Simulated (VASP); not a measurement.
# HfPbO3 (Pm-3m) in VASP: notebook, part 2 of 2

VASP 6.6.1.

### Step 3. Single point, PBE, non-collinear spin, zero start, spin-orbit coupling

This run uses another cell than the first one, of 14.46 Å³/atom, 0.943 times its volume.

INCAR

```
SYSTEM = HfPbO3
ALGO     = Fast           ! electronic algorithm
EDIFF    = 1E-7           ! SCF threshold, eV
ENCUT    = 520            ! plane-wave cutoff, eV
GGA      = PE             ! functional
GGA_COMPAT= .FALSE.      
ISIF     = 2              ! what is computed and relaxed
ISMEAR   = 0              ! smearing method
LASPH    = .TRUE.         ! aspherical terms in the spheres
LCHARG   = .FALSE.        ! write CHGCAR
LMAXMIX  = 4              ! l up to which the mixer works
LORBIT   = 11             ! projections on sites
LORBMOM  = .TRUE.       
LREAL    = .FALSE.        ! projectors in reciprocal space
LSORBIT  = .TRUE.         ! spin-orbit coupling
LWAVE    = .FALSE.        ! write WAVECAR
MAGMOM   = 0 0 0 0 0 0 0 0 0 0 0 0 0 0 0 ! initial moments
NBANDS   = 57             ! bands
NELM     = 150            ! most SCF steps
PREC     = Accurate       ! precision mode
SIGMA    = 0.02           ! smearing width, eV
```

KPOINTS

```
k-points
0
G
  8 8 8
  0 0 0
```

POSCAR

```
HfPbO3
1.0
    4.1655864580      0.0000000000      0.0000000000
    0.0000000000      4.1655864580      0.0000000000
    0.0000000000      0.0000000000      4.1655864580
Hf Pb O
1 1 3
Direct
    0.5000000000      0.5000000000      0.5000000000
    0.0000000000      0.0000000000      0.0000000000
    0.0000000000      0.5000000000      0.5000000000
    0.5000000000      0.0000000000      0.5000000000
    0.5000000000      0.5000000000      0.0000000000
```

Potentials or basis: VASP PAW PBE potentials, release 64 (Hf_pv, Pb_d, O).

On the command line:

```console
cat potpaw_PBE.64/Hf_pv/POTCAR potpaw_PBE.64/Pb_d/POTCAR potpaw_PBE.64/O/POTCAR > POTCAR
mpirun -np 1 vasp_ncl > vasp.out
```

OUTCAR:

```text
SYSTEM = HfPbO3
   EDIFF = 1E-7
   ENCUT = 520
   GGA = PE
   ISIF = 2
   ISMEAR = 0
   LASPH = .TRUE.
   LORBIT = 11
   LREAL = .FALSE.
   LSORBIT = .TRUE.
   NELM = 150
   PREC = Accurate

 ion  position               nearest neighbor table
   1  0.500  0.500  0.500-   3 2.08   4 2.08   5 2.08   5 2.08   4 2.08   3 2.08   2 3.61   2 3.61
                             2 3.61   2 3.61   2 3.61   2 3.61   2 3.61   2 3.61
   2  0.000  0.000  0.000-   3 2.95   4 2.95   5 2.95   3 2.95   4 2.95   3 2.95   5 2.95   3 2.95
                             4 2.95   5 2.95   4 2.95   5 2.95   1 3.61   1 3.61   1 3.61   1 3.61
   3  0.000  0.500  0.500-   1 2.08   1 2.08   2 2.95   2 2.95   2 2.95   2 2.95
   4  0.500  0.000  0.500-   1 2.08   1 2.08   2 2.95   2 2.95   2 2.95   2 2.95
   5  0.500  0.500  0.000-   1 2.08   1 2.08   2 2.95   2 2.95   2 2.95   2 2.95

  LATTYP: Found a simple cubic cell.
 ALAT       =     4.1655864580

  Lattice vectors:

 A1 = (   4.1655864580,   0.0000000000,   0.0000000000)
 A2 = (   0.0000000000,   4.1655864580,   0.0000000000)
 A3 = (   0.0000000000,   0.0000000000,   4.1655864580)

Analysis of symmetry for initial positions (statically):
[... 1666 lines left out ...]
     0.0000000     0.0000000     0.0000000     0.0000000     0.0000000     0.0000000     0.0000000
[... 69 lines left out ...]
 l=   2
     0.0000000     0.0000000     0.0000000     0.0000000     0.0000000
     0.0000000     0.0000000     0.0000000     0.0000000     0.0000000
     0.0000000     0.0000000     0.0000000     0.0000000     0.0000000
     0.0000000     0.0000000     0.0000000     0.0000000     0.0000000
     0.0000000     0.0000000     0.0000000     0.0000000     0.0000000
 l=   3
     0.0000000     0.0000000     0.0000000     0.0000000     0.0000000     0.0000000     0.0000000
     0.0000000     0.0000000     0.0000000     0.0000000     0.0000000     0.0000000     0.0000000
     0.0000000     0.0000000     0.0000000     0.0000000     0.0000000     0.0000000     0.0000000
     0.0000000     0.0000000     0.0000000     0.0000000     0.0000000     0.0000000     0.0000000
     0.0000000     0.0000000     0.0000000     0.0000000     0.0000000     0.0000000     0.0000000
     0.0000000     0.0000000     0.0000000     0.0000000     0.0000000     0.0000000     0.0000000
     0.0000000     0.0000000     0.0000000     0.0000000     0.0000000     0.0000000     0.0000000

 total charge

# of ion       s       p       d       tot
------------------------------------------
    1        0.335   6.759   1.487   8.581
    2        1.521   0.329   9.850  11.700
    3        1.567   3.459   0.000   5.025
    4        1.567   3.459   0.000   5.025
    5        1.567   3.459   0.000   5.025
--------------------------------------------------
tot          6.555  17.464  11.337  35.357

 magnetization (x)

# of ion       s       p       d       tot
------------------------------------------
    1        0.000  -0.000  -0.000  -0.000
    2       -0.000   0.000   0.000  -0.000
    3       -0.000  -0.000   0.000  -0.000
    4       -0.000   0.000   0.000  -0.000
    5        0.000   0.000   0.000   0.000
--------------------------------------------------
tot         -0.000  -0.000  -0.000  -0.000

 magnetization (y)

# of ion       s       p       d       tot
------------------------------------------
    1       -0.000  -0.000  -0.000  -0.000
    2        0.000  -0.000  -0.000   0.000
    3       -0.000  -0.000   0.000  -0.000
    4        0.000  -0.000   0.000  -0.000
    5       -0.000   0.000   0.000   0.000
--------------------------------------------------
tot          0.000  -0.000  -0.000  -0.000

 magnetization (z)

# of ion       s       p       d       tot
------------------------------------------
    1        0.000  -0.000  -0.000  -0.000
    2        0.000  -0.000  -0.000  -0.000
    3       -0.000  -0.000   0.000  -0.000
    4        0.000  -0.000   0.000  -0.000
    5       -0.000   0.000   0.000  -0.000
--------------------------------------------------
tot          0.000  -0.000  -0.000  -0.000
```

OSZICAR:

```text
N       E                     dE             d eps       ncg     rms          rms(c)
DAV:   1     0.494338669907E+03    0.49434E+03   -0.20495E+04  3990   0.165E+03
DAV:   2     0.270064166410E+02   -0.46733E+03   -0.43302E+03  4359   0.474E+02
DAV:   3    -0.460387496246E+02   -0.73045E+02   -0.70437E+02  4797   0.190E+02
[... 10 lines left out ...]
RMM:  14    -0.420132472942E+02   -0.86646E-05   -0.12126E-04  6557   0.607E-02    0.975E-02
RMM:  15    -0.420132460987E+02    0.11955E-05   -0.23097E-05  5932   0.322E-02    0.104E-02
RMM:  16    -0.420132457870E+02    0.31170E-06   -0.57772E-06  6419   0.144E-02    0.278E-02
RMM:  17    -0.420132459772E+02   -0.19021E-06   -0.30066E-06  5624   0.114E-02    0.137E-02
RMM:  18    -0.420132457609E+02    0.21635E-06   -0.59622E-07  5373   0.575E-03    0.514E-03
RMM:  19    -0.420132458310E+02   -0.70094E-07   -0.29409E-07  4416   0.338E-03
   1 F= -.42013246E+02 E0= -.42013246E+02  d E =-.136387E-58  mag=     0.0000    -0.0000     0.0000
```

stdout:

```text
POSCAR found type information on POSCAR HfPbO
 POSCAR found :  3 types and       5 ions
 scaLAPACK will be used
 LDA part: xc-table for (Slater+PW92), standard interpolation
 POSCAR, INCAR and KPOINTS ok, starting setup
 FFT: planning ... GRIDC
 FFT: planning ... GRID_SOFT
 FFT: planning ... GRID
 WAVECAR not read
 entering main loop
```

Wall time 3 min (1 thread of Intel Xeon 6975P-C (Granite Rapids), shared host); peak memory 0.43 GiB.

What came out:

* Free energy: -42.0132 eV
* Pressure: -1.5 GPa
* Net moment: 0.00 μB per cell
* Valence electrons inside the program's atomic spheres: Hf 8.58; Pb 11.70; O 5.03

Moments on the atoms (μB; x, y, z):
```
Hf  0.00 0.00 0.00
Pb  0.00 0.00 0.00
O   0.00 0.00 0.00
O   0.00 0.00 0.00
O   0.00 0.00 0.00
```
